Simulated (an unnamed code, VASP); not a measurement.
# Cross-check of CsSnI3 between VASP and the unnamed code

Aim: how closely do two programs agree when they are given the same cell, functional and k mesh? The cell is taken from a series of runs on this material, whose earlier steps may have relaxed, scaled, displaced or heated it; both programs get it as it stands.

Method: plane waves, with VASP 6.6.1 beside it; PBE, spin-orbit coupling, in the unnamed code.

## (1) The starting structure

Symmetry: Pm-3m, No. 221, cubic system. The conventional cell has a = 6.206 Å, b = 6.206 Å, c = 6.206 Å, α = 90.00°, β = 90.00°, γ = 90.00°. Nearest to Cs lie 12 I at 4.39 Å. Nearest to I lie 2 Sn at 3.10 Å and 4 Cs at 4.39 Å. Nearest to Sn lie 6 I at 3.10 Å. Farther neighbours and most contacts between anions are not listed.

## (2) the unnamed code: single point, PBE, spin-orbit coupling

The unnamed code runs on its fully relativistic PAW (standard-fr) files.

A single point takes one fixed geometry, so differences don't come from the geometry; what else differs is listed under the comparison.

The input, input.yaml:

```yaml
crystal:
  lattice:
    - [6.2057, 0.0, 0.0]
    - [0.0, 6.2057, 0.0]
    - [0.0, 0.0, 6.2057]
  atoms:
    - { symbol: Cs, position: [0.0, 0.0, 0.0] }
    - { symbol: I, position: [0.5, 0.5, 0.0] }
    - { symbol: I, position: [0.5, 0.0, 0.5] }
    - { symbol: I, position: [0.0, 0.5, 0.5] }
    - { symbol: Sn, position: [0.5, 0.5, 0.5] }
kpoints:
  mp_grid: { grid: [4, 4, 4] }
scf:
  occupations: { method: fixed }
hamiltonian:
  xc: pbe
  pseudopotentials: { kind: paw_fr }
magnetization:
  noncollinear: true
  spin_orbit: true
output:
  optics:
    e_range: [0, 20]
    de: 0.05
    sigma: 0.15
    nscf_kmesh: { grid: [4, 4, 4] }
    bands: { spectra_wanted_up_to: 20 }
```

The run is started by

```console
> dft run input.yaml --threads 4 --pin off --max-ram 8192MiB --backend cpu --events-out ev --progress --plain --runs-dir out
```

Numbers of over 12 decimals in the logs are rounded to 6 here.

Log:

```text
Engine: dft, x86_64-unknown-linux-gnu
Pseudopotentials: kind: paw_fr
Pseudopotential: Cs, paw_fr, valence charge 9, recommended cutoff 420 eV (normal), Cs.paw#standard-fr
Pseudopotential: I, paw_fr, valence charge 17, recommended cutoff 420 eV (normal), I.paw#standard-fr
Pseudopotential: Sn, paw_fr, valence charge 14, recommended cutoff 420 eV (normal), Sn.paw#standard-fr
Functional definition: PBE
  parameter kappa = 0.804
  parameter beta = 0.066725
  exchange = pbe_x(kappa = kappa, mu = beta*pi^2/3)
  correlation = pbe_c(beta = beta)
non-collinear run that drives no moment, with spin-orbit: no starting moment large enough to seed its density (crystal.atoms[].spin), no starting occupations that ask for one, no magnetisation constraint and no magnetic field, so the semilocal B_xc is pinned to zero
Crystal: 5 atoms, lattice volume = 238.986 Å³
Basis set: ecut = 420 eV, 4697 PW (Γ)
Bands: 90, of which v1, the nominal top of the filled ones, is band 74 counted from 1 (73 counted from 0)
Symmetry: 48 space group operations + 48 with time reversal
Magnetic group: BNS 221.93 (UNI 1595), of the structure as read, at distance tolerance 6.2e-5 Å
k-points: 10 of 64
Projection manifold: j_resolved (fully-relativistic pseudo-atomic orbitals)
Non-local potential: Cs, projectors of the file, l = 0: 3, l = 1: 4, l = 2: 4, l = 3: 4
Non-local potential: I, projectors of the file, l = 0: 2, l = 1: 4, l = 2: 4, l = 3: 4
Non-local potential: Sn, projectors of the file, l = 0: 2, l = 1: 4, l = 2: 4, l = 3: 4
PAW form: soft (Blöchl's): semilocal exchange-correlation on the pseudo side does not see the compensation charge
PAW one-centre angular grid: Cs, 194 points (default); XC on 64 Gauss nodes
PAW one-centre angular grid: I, 590 points (default); XC on 96 Gauss nodes
PAW one-centre angular grid: Sn, 590 points (default); XC on 64 Gauss nodes
Initial density: superposition of atomic densities (chi_scale 0.1, normalization cell, long waves kept (reshape's long-wave potential 0.00 eV rms))
Initial wavefunctions: pseudopotential atomic-orbital guess
Functional: x = pbe(κ = 0.804, μ = 0.219515), c = pbe(β = 0.066725)
SCF iter   1: F=—  HF=-34255.346065 eV  |F-HF|=—  |Δ(HF+E_count)|=         —  Δρ=2.37e-2  dr2=3.11e0  dr2_m=0.00e0 (ungated)  ethr=3.10e-3  |M|=0.00e0 ∫|m|=0.00e0 μB  |m|>n=0.0e0 m-floor=0.0e0 τ_xc=0.0e0  β_m=0.30  ⟨swp⟩=9.4  Hψ=2079  notcnv=0  defer=122
preconditioner: auto → Resta (q_TF=auto, 2.244 Å⁻¹)  ε∞=2.9  [insulator: Δε(μ)=0.382 eV  Ē_g=9.850 eV  n_scr=32 (ndim 8)  ℏωp=13.6 eV  f_vac=0.073  ε∞_Penn≈2.9]
spin=Noncollinear: Resta preconditioning applied to the charge; magnetization (m_x, m_y, m_z) channels mix plain (no charge-response kernel on spin).
SCF iter   2: F=—  HF=-34254.538188 eV  |F-HF|=—  |Δ(HF+E_count)|=   8.08e-1  Δρ=1.51e-2  dr2=1.40e0  dr2_m=0.00e0 (ungated)  ethr=3.10e-3  |M|=0.00e0 ∫|m|=0.00e0 μB  |m|>n=0.0e0 m-floor=0.0e0 τ_xc=0.0e0  β_m=0.57  ⟨swp⟩=3.9  Hψ=589  notcnv=0  defer=122
SCF iter   3: F=—  HF=-34253.933439 eV  |F-HF|=—  |Δ(HF+E_count)|=   6.05e-1  Δρ=3.11e-3  dr2=7.03e-2  dr2_m=0.00e0 (ungated)  ethr=1.90e-3  |M|=0.00e0 ∫|m|=0.00e0 μB  |m|>n=0.0e0 m-floor=0.0e0 τ_xc=0.0e0  β_m=0.77  ⟨swp⟩=5.5  Hψ=903  notcnv=0  defer=120
SCF iter   4: F=—  HF=-34253.912754 eV  |F-HF|=—  |Δ(HF+E_count)|=   2.07e-2  Δρ=8.37e-4  dr2=3.75e-3  dr2_m=0.00e0 (ungated)  ethr=9.50e-5  |M|=0.00e0 ∫|m|=0.00e0 μB  |m|>n=0.0e0 m-floor=0.0e0 τ_xc=0.0e0  β_m=0.88  ⟨swp⟩=4.9  Hψ=745  notcnv=0  defer=118
SCF iter   5: F=—  HF=-34253.913467 eV  |F-HF|=—  |Δ(HF+E_count)|=   7.13e-4  Δρ=2.38e-4  dr2=2.10e-4  dr2_m=0.00e0 (ungated)  ethr=5.07e-6  |M|=0.00e0 ∫|m|=0.00e0 μB  |m|>n=0.0e0 m-floor=0.0e0 τ_xc=0.0e0  β_m=0.94  ⟨swp⟩=3.7  Hψ=659  notcnv=0  defer=118
SCF iter   6: F=—  HF=-34253.913679 eV  |F-HF|=—  |Δ(HF+E_count)|=   2.12e-4  Δρ=4.08e-5  dr2=5.58e-6  dr2_m=0.00e0 (ungated)  ethr=2.84e-7  |M|=0.00e0 ∫|m|=0.00e0 μB  |m|>n=0.0e0 m-floor=0.0e0 τ_xc=0.0e0  β_m=0.97  ⟨swp⟩=2.1  Hψ=618  notcnv=0  defer=116
SCF iter   7: F=—  HF=-34253.913664 eV  |F-HF|=—  |Δ(HF+E_count)|=   1.50e-5  Δρ=9.79e-6  dr2=5.48e-7  dr2_m=0.00e0 (ungated)  ethr=7.53e-9  |M|=0.00e0 ∫|m|=0.00e0 μB  |m|>n=0.0e0 m-floor=0.0e0 τ_xc=0.0e0  β_m=0.98  ⟨swp⟩=2.1  Hψ=715  notcnv=0  defer=116
SCF iter   8: F=—  HF=-34253.913665 eV  |F-HF|=—  |Δ(HF+E_count)|=   1.09e-6  Δρ=3.81e-6  dr2=4.17e-8  dr2_m=0.00e0 (ungated)  ethr=7.40e-10  |M|=0.00e0 ∫|m|=0.00e0 μB  |m|>n=0.0e0 m-floor=0.0e0 τ_xc=0.0e0  β_m=0.92  ⟨swp⟩=2.1  Hψ=652  notcnv=0  defer=118
SCF iter   9: F=—  HF=-34253.913665 eV  |F-HF|=—  |Δ(HF+E_count)|=   5.01e-8  Δρ=1.20e-6  dr2=4.72e-9  dr2_m=0.00e0 (ungated)  ethr=5.64e-11  |M|=0.00e0 ∫|m|=0.00e0 μB  |m|>n=0.0e0 m-floor=0.0e0 τ_xc=0.0e0  β_m=0.96  ⟨swp⟩=2.0  Hψ=732  notcnv=0  defer=118
SCF iter  10: F=—  HF=-34253.913665 eV  |F-HF|=—  |Δ(HF+E_count)|=   1.44e-8  Δρ=2.81e-7  dr2=2.25e-10  dr2_m=0.00e0 (ungated)  ethr=6.37e-12  |M|=0.00e0 ∫|m|=0.00e0 μB  |m|>n=0.0e0 m-floor=0.0e0 τ_xc=0.0e0  β_m=0.98  ⟨swp⟩=2.0  Hψ=622  notcnv=0  defer=118
SCF iter  11: F=-34253.913665 eV  HF=-34253.913665 eV  |F-HF|=1.46e-11  |Δ(HF+E_count)|=  8.80e-10  Δρ=5.24e-8  dr2=6.95e-12  dr2_m=0.00e0 (ungated)  ethr=1.00e-12  |M|=0.00e0 ∫|m|=0.00e0 μB  |m|>n=0.0e0 m-floor=0.0e0 τ_xc=0.0e0  ⟨swp⟩=19.8  Hψ=3426  notcnv=0
SCF 1 converged in 11 iterations: F = -34253.913665 eV  dr2 = 6.95e-12
  greatest PAW one-centre occupation: 0.999 electrons in one spin orbital (limit 2), on the I atom at site 3 (counted from 0), in its partial waves of l = 2
NSCF: frozen V_eff on 10 k-points
output.optics: what the bands over the 274 summed would add to eps1, eps2 and the energy-loss function is held between a lower and an upper bound (6 Lanczos steps). eps1, eps2 and their loss function (loss_summed_bands) are given on every row as the summed bands alone make them. Along an axis, on a row where the two bounds hold the loss function to about 1 % of the greater of itself and 0.5 % of |1/eps|, its cell (loss_completed) is given, with the completed eps1 and eps2 that it is formed of (a cell that is left empty reads nan in the table and null in the record). The two bounds hold it so along every axis on all 401 rows up to 20.000 eV. [rest of the remark cut]
SCF converged after 11 iterations
Magnetization: |M| = 0.0000 μB,  M = (+0.0000, +0.0000, +0.0000) μB
Absolute magnetization: 0.0000 μB (∫|m|)
  site 0: m = (+0.0000, +0.0000, +0.0000) μB, |m| = 0.0000 μB  (R = 1.81 Å)
  site 1: m = (+0.0000, +0.0000, +0.0000) μB, |m| = 0.0000 μB  (R = 1.28 Å)
  site 2: m = (+0.0000, +0.0000, +0.0000) μB, |m| = 0.0000 μB  (R = 1.28 Å)
  site 3: m = (+0.0000, +0.0000, +0.0000) μB, |m| = 0.0000 μB  (R = 1.28 Å)
  site 4: m = (+0.0000, +0.0000, +0.0000) μB, |m| = 0.0000 μB  (R = 1.28 Å)
Free energy (F): -34253.913665 eV
Harris-Foulkes:  -34253.913665 eV  (|F-HF|=1.46e-11)
Internal energy: -34253.913665 eV  (E = F + TS)
E sigma→0 (E₀):  -34253.913665 eV
Fermi energy:    5.321173 eV
--- Per-component energies (eV) ---
  E_band       = -1422.003766
  E_kinetic    = 894.016779
  E_local      = -8820.061426  (includes V_loc(G=0)·N_el)
  E_nonlocal   = -272.374381
  E_hartree    = 4503.311160
  E_xc         = -942.308600
  E_vxc        = -608.752031  (∫ρ·V_xc dr)
  E_paw        = -23664.934567  (= ΣΔE_a)
  E_vpaw       = -1621.455067  (= ΣTr[D̂ρ^β])
  E_aug_tail   = -0.000048  (compensation charges beyond the density's cutoff)
  E_ewald      = -5951.562581
  E_smearing   = -0.000000  (= −TS)
  E_closure    = 0.000000  (closes the sum)
  Σ components = -34253.913665   (vs F -34253.913665, Δ=0.00e0)
--- Band table (eV; the first three rows and the last of 10) ---
  k-point 0: bands = [... 70 lower, 3.4401, 3.4401, 3.4401, 3.4401, 7.4792, 7.4792, 8.4023, 8.4023, ... 12 higher]
  k-point 1: bands = [... 70 lower, 3.3372, 3.3372, 3.3930, 3.3930, 8.0582, 8.0582, 8.1781, 8.1781, ... 12 higher]
  k-point 2: bands = [... 70 lower, 3.2616, 3.2616, 3.8386, 3.8386, 6.4024, 6.4024, 9.0137, 9.0137, ... 12 higher]
  k-point 9: bands = [... 70 lower, 3.7929, 3.7929, 5.3212, 5.3212, 5.4031, 5.4031, 5.7916, 5.7916, ... 12 higher]
```

The job ended after 13 min (4 threads of AMD EPYC 9R14 (Zen 4), shared host; peak memory 3.8 GiB).

The column dr2 measures how far the density is from self-consistency, as an energy; F and HF (Harris–Foulkes) agree once it is small.

(Part 1 of 2 ends here.)

[Lines on the potential files, build, host, timing and source positions are cut from VASP's logs without a mark.]

[Logs are printed without paths, hosts, clocks, repeated set-up lines and the standing remarks that a program may print on its own settings, such as how far it seeks lower states.]

[Hosts, paths, dates, database ids (printed as entryN), source tags and the programs' standing remarks are cut or masked in the printed files.]

[VASP runs that did not converge can be left out without a line of their own.]
